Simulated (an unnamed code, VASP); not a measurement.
# GeS: VASP beside the unnamed code, part 2 of 2

Wanted: the spread between two codes on one cell, functional and k mesh. Of the first pair: The structure shown is the start of the unnamed-code relaxation below; VASP solves that cell, so the two are compared at the walk's first step.

VASP 6.6.1 and the unnamed code.

So far: The structure; the unnamed code: relaxation, revPBE; VASP: single point, revPBE, start cell, pair 1.

**3. VASP: single point, revPBE, start cell, pair 1 (continued)**

Level of this step: revPBE; plane waves and PAW (Ge_d, S) (VASP).

Numbers of over 12 decimals in the logs are rounded to 6 here.

OUTCAR, selected parts (step 3):

```text
ion  position               nearest neighbor table
   1  0.891  0.000  0.368-   3 2.40   4 2.44   4 2.44
   2  0.391  0.500  0.278-   4 2.40   3 2.44   3 2.44
   3  0.000  0.000  0.288-   1 2.40   2 2.44   2 2.44
   4  0.500  0.500  0.359-   2 2.40   1 2.44   1 2.44

  LATTYP: Found a simple orthorhombic cell.
 ALAT       =     3.6051250000
 B/A-ratio  =     1.1465968586
 C/A-ratio  =     8.0592101522

 Subroutine GETGRP returns: Found  4 space group operations
 (whereof  2 operations were pure point group operations)

The static configuration has the point symmetry C_1h.
 The point group associated with its full space group is C_2v.

 Found     16 irreducible k-points:

   k-points           NKPTS =     16   k-points in BZ     NKDIM =     16   number of bands    NBANDS=     26

   dimension x,y,z NGX =    28 NGY =   24 NGZ =  192
   dimension x,y,z NGXF=    56 NGYF=   48 NGZF=  384

   ENCUT  =  410.0 eV  30.13 Ry    5.49 a.u.   6.82  5.95 47.97*2*pi/ulx,y,z

   NELECT =      40.0000    total number of electrons

 k-points in reciprocal lattice and weights: Automatic mesh
   0.00000000  0.00000000  0.00000000       0.028
   0.16666667  0.00000000  0.00000000       0.056
   0.33333333  0.00000000  0.00000000       0.056
   0.50000000  0.00000000  0.00000000       0.028
   0.00000000  0.16666667  0.00000000       0.056
   0.16666667  0.16666667  0.00000000       0.111
   0.33333333  0.16666667  0.00000000       0.111
   0.50000000  0.16666667  0.00000000       0.056
   0.00000000  0.33333333  0.00000000       0.056
[...]
0.33333333  0.50000000  0.00000000       0.056
   0.50000000  0.50000000  0.00000000       0.028

 dipolmoment           0.000000      0.000000     -0.000000 electrons x Angstroem

 average (electrostatic) potential at core
       1 -81.8869       2 -81.8869       3 -94.3307       4 -94.3307

 E-fermi :  -2.0794

 k-point     1 :       0.0000    0.0000    0.0000
  band No.  band energies     occupation
    ...
     16      -6.7351      2.00000
     17      -6.1372      2.00000
     18      -4.7534      2.00000
     19      -4.5858      2.00000
     20      -2.8043      2.00000
     21      -1.4307      0.00000
     22       0.1220      0.00000
     23       1.0075      0.00000
     24       1.2119      0.00000
     25       1.7502      0.00000
    ...

 k-point     2 :       0.1667    0.0000    0.0000
  band No.  band energies     occupation
    ...
     16      -6.1345      2.00000
     17      -5.9772      2.00000
     18      -4.5649      2.00000
     19      -3.8978      2.00000
     20      -3.2276      2.00000
     21      -1.1013      0.00000
     22       0.3857      0.00000
     23       0.3949      0.00000
     24       1.3448      0.00000
     25       1.4441      0.00000
    ...

 k-point     3 :       0.3333    0.0000    0.0000
  band No.  band energies     occupation
    ...
     16      -5.5422      2.00000
     17      -5.2571      2.00000
     18      -4.6314      2.00000
     19      -3.8239      2.00000
     20      -2.7746      2.00000
     21      -0.6664      0.00000
     22      -0.3858      0.00000
     23       0.5766      0.00000
     24       0.5827      0.00000
     25       1.5891      0.00000
    ...

  Total        3.2659991      3.4759843      1.0154930      0.0000000      0.0000000      0.0000000
  in kB       12.0854392     12.8624643      3.7577102      0.0000000      0.0000000      0.0000000
  external PRESSURE =       9.5685379 kB  Pullay stress =       0.0000000 kB

  energy-cutoff  :      410.00
  volume of cell :      432.98
      direct lattice vectors                 reciprocal lattice vectors
     4.133625000  0.000000000  0.000000000     0.241918413  0.000000000  0.000000000
     0.000000000  3.605125000  0.000000000     0.000000000  0.277382892  0.000000000
     0.000000000  0.000000000 29.054460000     0.000000000  0.000000000  0.034418124

 POSITION                                       TOTAL-FORCE (eV/Angst)
 -----------------------------------------------------------------------------------
      3.68306      0.00000     10.70552         0.158320      0.000000      0.238344
      1.61625      1.80256      8.07830         0.158320      0.000000     -0.238344
      0.00000      0.00000      8.35324        -0.158320      0.000000     -0.250079
      2.06681      1.80256     10.43058        -0.158320      0.000000      0.250079
 -----------------------------------------------------------------------------------
    total drift:                                0.001155     -0.000520     -0.000219

  FREE ENERGIE OF THE ION-ELECTRON SYSTEM (eV)
  ---------------------------------------------------
  free  energy   TOTEN  =       -17.0089971873 eV

  energy  without entropy=      -17.0089969970  energy(sigma->0) =      -17.00899709

 vacuum level on the upper side and lower side of the slab         1.827         1.827

 total charge
# of ion       s       p       d       tot
------------------------------------------
    1        1.319   0.825  10.042  12.186
    2        1.319   0.825  10.042  12.186
    3        1.353   2.370   0.000   3.723
    4        1.353   2.370   0.000   3.723
--------------------------------------------------
tot          5.346   6.389  20.084  31.819

[... 3 further parts left out ...]
```

**4. Side by side**

Known differences besides the potentials themselves: the unnamed code cuts the interaction across the vacuum, VASP repeats the sheet with a dipole correction (LDIPOL); the cutoff is 420 eV in the unnamed code and 410 eV in VASP; the unnamed code makes its cores anew for this functional, VASP keeps those of its PBE data sets. Total energies have different zeros and are not compared.

Forces (eV/Å; atoms numbered as in POSCAR):

```tsv
atom	unnamed code x, y, z	VASP x, y, z
Ge1	0.158, 0.000, 0.251	0.158, 0.000, 0.238
Ge2	0.158, 0.000, -0.251	0.158, 0.000, -0.238
S3	-0.158, 0.000, -0.253	-0.158, 0.000, -0.250
S4	-0.158, 0.000, 0.253	-0.158, 0.000, 0.250
```

The forces differ by 5.3 meV/Å r.m.s., which is 3.2 % of the r.m.s. force of 0.168 eV/Å (both taken over all components). Where the cell holds vacuum, a pressure given here is an average over it and none of the material.

**5. The unnamed code: relaxation, revPBE**

This run makes the geometry at which the two programs are then compared.

The structure compared here is the end of the unnamed-code relaxation.

This is the run of step 2 again, met here at its other cell.

**6. VASP: single point, revPBE, relaxed cell, pair 2**

The same cell, functional, mesh and smearing now go to VASP, with its own data sets.

INCAR

```
SYSTEM = GeS
PREC = Accurate
ENCUT = 410
EDIFF = 1E-06
NELM = 120
ISMEAR = -1
SIGMA = 0.05
LREAL = .FALSE.
ALGO = Normal
GGA = RE
NBANDS = 26
LORBIT = 11
LWAVE = .FALSE.
LCHARG = .FALSE.
ISIF = 2
LDIPOL = .TRUE.
IDIPOL = 3
DIPOL = 0.5 0.5 0.323
LVHAR = .TRUE.
LASPH = .TRUE.
GGA_COMPAT = .FALSE.
EFERMI = MIDGAP
NELMDL = -8
```

POSCAR

```
GeS
1.0
    4.8294783518      0.0000000000      0.0000000000
    0.0000000000      3.6190316466      0.0000000000
    0.0000000000      0.0000000000     29.0544603309
Ge S
2 2
Direct
    0.8644798112      0.0000000000      0.3680365231
    0.3644798112      0.5000000000      0.2784673109
    0.0265201888      0.0000000000      0.2881447095
    0.5265201888      0.5000000000      0.3583591245
```

KPOINTS

```
Automatic mesh
0
Gamma
6 6 1
0 0 0
```

The projector-augmented-wave data sets are Ge_d and S (PBE family, release 64).

Started as:

```console
mpirun -np 1 vasp_std
```

The log of the run:

```text
[banner, memory and clock lines left out]
running    1 mpi-ranks, on    1 nodes
[...]
[... a notice as in an earlier step ...]

 LDA part: xc-table for (Slater+PW92), standard interpolation
 POSCAR, INCAR and KPOINTS ok, starting setup
[...]
entering main loop
       N       E                     dE             d eps       ncg     rms          rms(c)
DAV:   1     0.265498528536E+03    0.26550E+03   -0.16262E+04   984   0.124E+03
DAV:   2     0.245501658187E+02   -0.24095E+03   -0.23626E+03  1128   0.260E+02
DAV:   3    -0.161271932628E+02   -0.40677E+02   -0.40524E+02  1232   0.122E+02
DAV:   4    -0.176711668066E+02   -0.15440E+01   -0.15383E+01  1004   0.302E+01
[...]
DAV:  25    -0.172059577727E+02   -0.19682E-05   -0.39554E-08   714   0.112E-03    0.568E-04
DAV:  26    -0.172059593128E+02   -0.15401E-05   -0.39941E-08   700   0.999E-04    0.274E-04
DAV:  27    -0.172059597957E+02   -0.48289E-06   -0.77017E-09   654   0.607E-04
   1 F= -.17205960E+02 E0= -.17205960E+02  d E =-.556804E-09
```

From OUTCAR (step 6):

```text
  Total       -0.1291547     -0.1657813     -0.1470261      0.0000000      0.0000000      0.0000000
  in kB       -0.4074885     -0.5230469     -0.4638736      0.0000000      0.0000000      0.0000000
  external PRESSURE =      -0.4648030 kB  Pullay stress =       0.0000000 kB

 POSITION                                       TOTAL-FORCE (eV/Angst)
 -----------------------------------------------------------------------------------
      4.17499      0.00000     10.69310        -0.001290      0.000000     -0.005980
      1.76025      1.80952      8.09072        -0.001290      0.000000      0.005980
      0.12808      0.00000      8.37189         0.001290      0.000000      0.001536
      2.54282      1.80952     10.41193         0.001290      0.000000     -0.001536
 -----------------------------------------------------------------------------------
    total drift:                               -0.001122      0.000000      0.000148

  FREE ENERGIE OF THE ION-ELECTRON SYSTEM (eV)
  ---------------------------------------------------
  free  energy   TOTEN  =       -17.2059597957 eV

  energy  without entropy=      -17.2059597951  energy(sigma->0) =      -17.20595980

[... 1 part as in an earlier step ...]

[... 2 further parts left out ...]
[key lines of the parts left out:]
E-fermi :  -2.5544
```

**7. Differences**

The two programs side by side:

```tsv
quantity	unnamed code	VASP	difference
gap on the k mesh (eV)	2.002	2.000	+0.002
```

The largest component of a force difference here is 4 meV/Å. A gap on the mesh is an upper bound, since the band edges may lie between its points. Where the cell holds vacuum, a pressure given here is an average over it and none of the material.

**8. Summary of results**

| Item | Value |
| --- | --- |
| r.m.s. force difference (single point, revPBE, start cell, pair 1) | 5.3 meV/Å |
| difference in gap on the k mesh (single point, revPBE, relaxed cell, pair 2) | 0.0020 eV |

In words: The r.m.s. force difference is 5.3 meV/Å (single point, revPBE, start cell, pair 1), within the 12 meV/Å picked in this series as the mark of a large difference. How closely two codes agree says nothing of how well the functional describes the real material.

[Lines on the potential files, build, host, timing and source positions are cut from VASP's logs without a mark.]

[Logs are printed without paths, hosts, clocks, repeated set-up lines and the standing remarks that a program may print on its own settings, such as how far it seeks lower states.]

[Hosts, paths, dates, database ids (printed as entryN), source tags and the programs' standing remarks are cut or masked in the printed files.]

[VASP runs that did not converge can be left out without a line of their own.]
